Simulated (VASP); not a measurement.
# ScPd (Pm-3m) in VASP: notebook

ScPd is run at these levels: PBEsol; tasks: electric field gradients.

Everything below comes from runs of VASP 6.6.1. Logs are shortened: lines on timing, memory, paths and dates and some standing lists are left out, and cuts for length are marked.

### 1 The cell of the first run

Symmetry: Pm-3m, No. 221, cubic system. The conventional cell has a = 3.272 Å, b = 3.272 Å, c = 3.272 Å, α = 90.00°, β = 90.00°, γ = 90.00°. Sc (site symmetry m-3m) has 8 Pd at 2.83 Å and 6 Sc at 3.27 Å within 3.7 Å. Pd (site symmetry m-3m) has 8 Sc at 2.83 Å and 6 Pd at 3.27 Å within 3.7 Å.

### 2 Electric field gradients, PBEsol (17.52 Å³/atom)

INCAR reads:

```
SYSTEM = ScPd
PREC = Accurate ; ENCUT = 400
EDIFF = 1E-8 ; ISMEAR = -1
SIGMA = 0.05 ; LREAL = .FALSE.
LASPH = .TRUE. ; NELM = 120
ALGO = Normal ; ISIF = 2
LWAVE = .FALSE. ; LCHARG = .FALSE.
GGA = PS ; LEFG = .TRUE.
NBANDS = 18 ; GGA_COMPAT = .FALSE.
```

KPOINTS reads:

```
regular mesh
0
G
  12 12 12
  0 0 0
```

POSCAR reads:

```
ScPd
1.0
    3.2720199849      0.0000000000      0.0000000000
    0.0000000000      3.2720199849      0.0000000000
    0.0000000000      0.0000000000      3.2720199849
Sc Pd
1 1
Direct
    0.5000000000      0.5000000000      0.5000000000
    0.0000000000      0.0000000000      0.0000000000
```

Potentials or basis: VASP PAW PBE potentials, release 64 (Sc_sv, Pd).

Launch:

```
> cat potpaw_PBE.64/Sc_sv/POTCAR potpaw_PBE.64/Pd/POTCAR > POTCAR
> mpirun -np 1 vasp_std > vasp.out
```

OUTCAR:

```text
SYSTEM = ScPd
   PREC = Accurate
   ENCUT = 400
   EDIFF = 1E-8
   ISMEAR = -1
   LREAL = .FALSE.
   LASPH = .TRUE.
   NELM = 120
   ISIF = 2
   GGA = PS

 ion  position               nearest neighbor table
   1  0.500  0.500  0.500-   2 2.83   2 2.83   2 2.83   2 2.83   2 2.83   2 2.83   2 2.83   2 2.83

   2  0.000  0.000  0.000-   1 2.83   1 2.83   1 2.83   1 2.83   1 2.83   1 2.83   1 2.83   1 2.83

  LATTYP: Found a simple cubic cell.
 ALAT       =     3.2720199849

  Lattice vectors:

 A1 = (   3.2720199849,   0.0000000000,   0.0000000000)
 A2 = (   0.0000000000,   3.2720199849,   0.0000000000)
 A3 = (   0.0000000000,   0.0000000000,   3.2720199849)

Analysis of symmetry for initial positions (statically):
=====================================================================
 Subroutine PRICEL returns:
 Original cell was already a primitive cell.

 Routine SETGRP: Setting up the symmetry group for a
 simple cubic supercell.

 Subroutine GETGRP returns: Found 48 space group operations
 (whereof 48 operations were pure point group operations)
 out of a pool of 48 trial point group operations.

The static configuration has the point symmetry O_h .

Analysis of symmetry for dynamics (positions and initial velocities):
=====================================================================
 Subroutine PRICEL returns:
 Original cell was already a primitive cell.

 Routine SETGRP: Setting up the symmetry group for a
 simple cubic supercell.

 Subroutine GETGRP returns: Found 48 space group operations
 (whereof 48 operations were pure point group operations)
 out of a pool of 48 trial point group operations.

The dynamic configuration has the point symmetry O_h .

 Subroutine INISYM returns: Found 48 space group operations
 (whereof 48 operations are pure point group operations),
 and found     1 'primitive' translations

----------------------------------------------------------------------------------------

                                     Primitive cell

  volume of cell :      35.0306

  direct lattice vectors                    reciprocal lattice vectors
     3.272019985  0.000000000  0.000000000     0.305621605  0.000000000  0.000000000
     0.000000000  3.272019985  0.000000000     0.000000000  0.305621605  0.000000000
[... 116 lines left out ...]
 non-spin polarized calculation
  energy-cutoff  :      400.00
  volume of cell :       35.03
 maximum number of plane-waves:       655
 NGX is ok and might be reduce to    24
   NGX = 11   NGY = 11   NGZ = 11

 number of electron      21.0000003 magnetization

 Free energy of the ion-electron system (eV)
  ---------------------------------------------------
  ext. energy  EPLUGINS =         0.00000000
  ---------------------------------------------------
  free energy    TOTEN  =       -14.35131525 eV

  energy without entropy =      -14.33948398  energy(sigma->0) =      -14.34539962

 E-fermi :   7.4066     XC(G=0): -11.9175

 val. band max:        7.3782606838   @ k =   0.5000   0.5000   0.1667
 cond. band min:       7.4109091739   @ k =   0.5000   0.0000   0.0000
 fundamental gap:      0.0326484901
 Fermi energy:         7.4066213942

 k-point     1 :       0.0000    0.0000    0.0000
  band No.  band energies     occupation
      1     -42.1996      2.00000
      2     -20.8168      2.00000
      3     -20.8168      2.00000
      4     -20.8168      2.00000
      5       0.5589      2.00000
      6       2.6505      2.00000
[... 481 lines left out ...]
      5       2.7234      2.00000
      6       2.9051      2.00000
[... 10 lines left out ...]
     17      15.4915      0.00000
     18      17.2818      0.00000

 [... further k-points ...]
[... 5 lines left out ...]
  --------------------------------------------------------------------------------------
  -------------------------------------------------------------------------------------
  Total       -0.1092908     -0.1092908     -0.1092908      0.0000000      0.0000000      0.0000000
  in kB       -4.9985762     -4.9985762     -4.9985762      0.0000000      0.0000000      0.0000000
  external PRESSURE =      -4.9985762 kB  Pullay stress =       0.0000000 kB

 VOLUME and BASIS-vectors are now :
 -----------------------------------------------------------------------------
  energy-cutoff  :      400.00
  volume of cell :       35.03
      direct lattice vectors                 reciprocal lattice vectors
     3.272019985  0.000000000  0.000000000     0.305621605  0.000000000  0.000000000
     0.000000000  3.272019985  0.000000000     0.000000000  0.305621605  0.000000000
     0.000000000  0.000000000  3.272019985     0.000000000  0.000000000  0.305621605

 POSITION                                       TOTAL-FORCE (eV/Angst)
 -----------------------------------------------------------------------------------
      1.63601      1.63601      1.63601         0.000000      0.000000      0.000000
      0.00000      0.00000      0.00000         0.000000      0.000000      0.000000
 -----------------------------------------------------------------------------------
    total drift:                                0.000000      0.000000     -0.000000

  FREE ENERGIE OF THE ION-ELECTRON SYSTEM (eV)
  ---------------------------------------------------
  free  energy   TOTEN  =       -14.3513152549 eV

  energy  without entropy=      -14.3394839811  energy(sigma->0) =      -14.34539962

 Electric field gradients (V/A^2)
---------------------------------------------------------------------
 ion       V_xx      V_yy      V_zz      V_xy      V_xz      V_yz
---------------------------------------------------------------------
   1      -0.000    -0.000     0.000     0.000    -0.000    -0.000
   2      -0.000     0.000     0.000    -0.000    -0.000     0.000
---------------------------------------------------------------------

 Electric field gradients after diagonalization (V/A^2)
 (convention: |V_zz| > |V_xx| > |V_yy|)
----------------------------------------------------------------------
 ion       V_xx      V_yy      V_zz     asymmetry (V_yy - V_xx)/ V_zz
----------------------------------------------------------------------
   1       0.000    -0.000    -0.000       1.143
   2       0.000    -0.000     0.000      -0.209
----------------------------------------------------------------------

           NMR quadrupolar parameters

 Cq : quadrupolar parameter    Cq=e*Q*V_zz/h
 eta: asymmetry parameters     (V_yy - V_xx)/ V_zz
 Q  : nuclear electric quadrupole moment in mb (millibarn)
----------------------------------------------------------------------
 ion       Cq(MHz)       eta       Q (mb)
----------------------------------------------------------------------
   1      -0.000       1.143       1.000
   2       0.000      -0.209       1.000
----------------------------------------------------------------------
```

OSZICAR:

```text
N       E                     dE             d eps       ncg     rms          rms(c)
DAV:   1     0.164082281917E+03    0.16408E+03   -0.89507E+03  3176   0.973E+02
DAV:   2    -0.959794858075E+01   -0.17368E+03   -0.16831E+03  3072   0.333E+02
DAV:   3    -0.157022308983E+02   -0.61043E+01   -0.59573E+01  3762   0.722E+01
DAV:   4    -0.158371161690E+02   -0.13489E+00   -0.13465E+00  4130   0.103E+01
DAV:   5    -0.158409782564E+02   -0.38621E-02   -0.38619E-02  3936   0.153E+00    0.875E+00
DAV:   6    -0.145556182836E+02    0.12854E+01   -0.20398E+00  4116   0.187E+01    0.340E+00
DAV:   7    -0.143795558505E+02    0.17606E+00   -0.75263E-01  4016   0.767E+00    0.107E+00
DAV:   8    -0.143572790618E+02    0.22277E-01   -0.86379E-02  4600   0.272E+00    0.582E-01
DAV:   9    -0.143525815974E+02    0.46975E-02   -0.25640E-02  3720   0.236E+00    0.272E-01
DAV:  10    -0.143514197031E+02    0.11619E-02   -0.75017E-03  3972   0.112E+00    0.656E-02
DAV:  11    -0.143513173492E+02    0.10235E-03   -0.54555E-04  4528   0.293E-01    0.151E-02
DAV:  12    -0.143513153760E+02    0.19732E-05   -0.14113E-05  4516   0.374E-02    0.372E-03
DAV:  13    -0.143513153145E+02    0.61495E-07   -0.39159E-07  4618   0.600E-03    0.134E-03
DAV:  14    -0.143513152587E+02    0.55757E-07   -0.91613E-08  4488   0.346E-03    0.126E-04
DAV:  15    -0.143513152549E+02    0.38772E-08   -0.26739E-09  1662   0.656E-04
   1 F= -.14351315E+02 E0= -.14345400E+02  d E =-.118313E-01
```

It used 100 s of CPU time on 1 thread of AMD EPYC 7R13 Processor (Zen 3), on a shared host.

Results:

```
Free energy                             : -14.3513 eV
Pressure                                : -0.5 GPa
Band gap on the k mesh                  : zero (an odd number of electrons leaves a band half filled)
Largest electric field gradient by atom : zero within the noise of the run
```

Caveat: the cell differs from its parent crystal (volume scaled by 0.99); the PAW data sets were made with another functional, which shifts forces and pressure a little.

### 3 Electric field gradients, PBEsol

This run uses another cell than the first one, of 17.69 Å³/atom.

INCAR reads:

```
PREC = Accurate ; ENCUT = 400
EDIFF = 1E-8 ; ISMEAR = -1
SIGMA = 0.05 ; LREAL = False
LASPH = True ; NELM = 120
ALGO = Normal ; ISIF = 2
LWAVE = False ; LCHARG = False
GGA = PS ; LEFG = True
NBANDS = 18 ; GGA_COMPAT = False
```

KPOINTS reads:

```
Automatic mesh
0
Gamma
  12 12 12
```

POSCAR reads:

```
ScPd
1.0
    3.2830000000      0.0000000000      0.0000000000
    0.0000000000      3.2830000000      0.0000000000
    0.0000000000      0.0000000000      3.2830000000
Sc Pd
1 1
Direct
    0.5000000000      0.5000000000      0.5000000000
    0.0000000000      0.0000000000      0.0000000000
```

Potentials or basis: VASP PAW PBE potentials, release 64 (Sc_sv, Pd).

Launch:

```
> cat potpaw_PBE.64/Sc_sv/POTCAR potpaw_PBE.64/Pd/POTCAR > POTCAR
> mpirun -np 1 vasp_std > vasp.out
```

OUTCAR:

```text
PREC = Accurate
   ENCUT = 400
   EDIFF = 1E-8
   ISMEAR = -1
   LREAL = False
   LASPH = True
   NELM = 120
   ISIF = 2
   GGA = PS

 ion  position               nearest neighbor table
   1  0.500  0.500  0.500-   2 2.84   2 2.84   2 2.84   2 2.84   2 2.84   2 2.84   2 2.84   2 2.84

   2  0.000  0.000  0.000-   1 2.84   1 2.84   1 2.84   1 2.84   1 2.84   1 2.84   1 2.84   1 2.84

  LATTYP: Found a simple cubic cell.
 ALAT       =     3.2830000000

  Lattice vectors:

[... 718 lines left out ...]
  ---------------------------------------------------
  free  energy   TOTEN  =       -14.3494689910 eV

  energy  without entropy=      -14.3376526864  energy(sigma->0) =      -14.34356084

 Electric field gradients (V/A^2)
---------------------------------------------------------------------
 ion       V_xx      V_yy      V_zz      V_xy      V_xz      V_yz
---------------------------------------------------------------------
   1      -0.000    -0.000    -0.000    -0.000    -0.000     0.000
   2      -0.000    -0.000     0.000     0.000    -0.000    -0.000
---------------------------------------------------------------------

 Electric field gradients after diagonalization (V/A^2)
 (convention: |V_zz| > |V_xx| > |V_yy|)
----------------------------------------------------------------------
 ion       V_xx      V_yy      V_zz     asymmetry (V_yy - V_xx)/ V_zz
----------------------------------------------------------------------
   1      -0.000    -0.000    -0.000      -0.171
   2      -0.000    -0.000     0.000       0.342
----------------------------------------------------------------------

           NMR quadrupolar parameters

 Cq : quadrupolar parameter    Cq=e*Q*V_zz/h
 eta: asymmetry parameters     (V_yy - V_xx)/ V_zz
 Q  : nuclear electric quadrupole moment in mb (millibarn)
----------------------------------------------------------------------
 ion       Cq(MHz)       eta       Q (mb)
----------------------------------------------------------------------
   1      -0.000      -0.171       1.000
   2       0.000       0.342       1.000
----------------------------------------------------------------------
```

It used 56 s of CPU time on 1 thread of AMD EPYC 7R13 Processor (Zen 3) (shared host).

Results:

| Property | Result |
| --- | --- |
| Free energy | -14.3495 eV |
| Pressure | -1.7 GPa |
| Band gap on the k mesh | zero (an odd number of electrons leaves a band half filled) |
| Largest electric field gradient by atom | zero within the noise of the run |

Caveat: the PAW data sets were made with another functional, which shifts forces and pressure a little.
